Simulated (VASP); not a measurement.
A run of VASP 6.6.1 is set up as follows.

File INCAR:

```
PREC = Accurate
ENCUT = 520
EDIFF = 1E-6
ISMEAR = 0
SIGMA = 0.01
LREAL = F
LASPH = T
NELM = 60
ALGO = Normal
ISIF = 2
LWAVE = F
LCHARG = T
GGA = PS
LELF = T
LVHAR = T
NBANDS = 31
```

The input KPOINTS:

```
Automatic mesh
0
Gamma
  6 6 6
```

File POSCAR:

```
RbLuSe2
1.0
    1.9565762403      1.1296298190      7.5483725440
   -1.9565762403      1.1296298190      7.5483725440
    0.0000000000     -2.2592596380      7.5483725440
Rb Lu Se
1 1 2
Direct
    0.0000000000      0.0000000000      0.0000000000
    0.5000000000      0.5000000000      0.5000000000
    0.2344581045      0.2344581045      0.2344581045
    0.7655418955      0.7655418955      0.7655418955
```

Potentials or basis: VASP PAW PBE potentials, release 64 (Rb_sv, Lu, Se).

Command:

```console
$ cat potpaw_PBE.64/Rb_sv/POTCAR potpaw_PBE.64/Lu/POTCAR potpaw_PBE.64/Se/POTCAR > POTCAR
$ mpirun -np 1 vasp_std > vasp.out
```

What does it give for the largest force?

0.024 eV/Å.

What does it give for the pressure?

7.3 GPa.

Predict the band gap on the k mesh.

1.29 eV, indirect (least direct gap 2.26 eV).

Forces in eV/Å, atoms in the order of the input:
```
Rb   0.000  0.000  0.000
Lu   0.000  0.000  0.000
Se   0.000  0.000  0.024
Se   0.000  0.000 -0.024
```

Caveat: the PAW data sets were made with another functional, which shifts forces and pressure a little; spin-orbit coupling is left out, which moves the levels of the heavy elements. A k mesh can miss the band edges.

Run time: the PBEsol single point behind this (4 atoms in its input) needed 3.4 min (wall time) on one MPI rank of Intel Xeon Platinum 8488C (Sapphire Rapids). The host was shared with other jobs, which can slow a run.
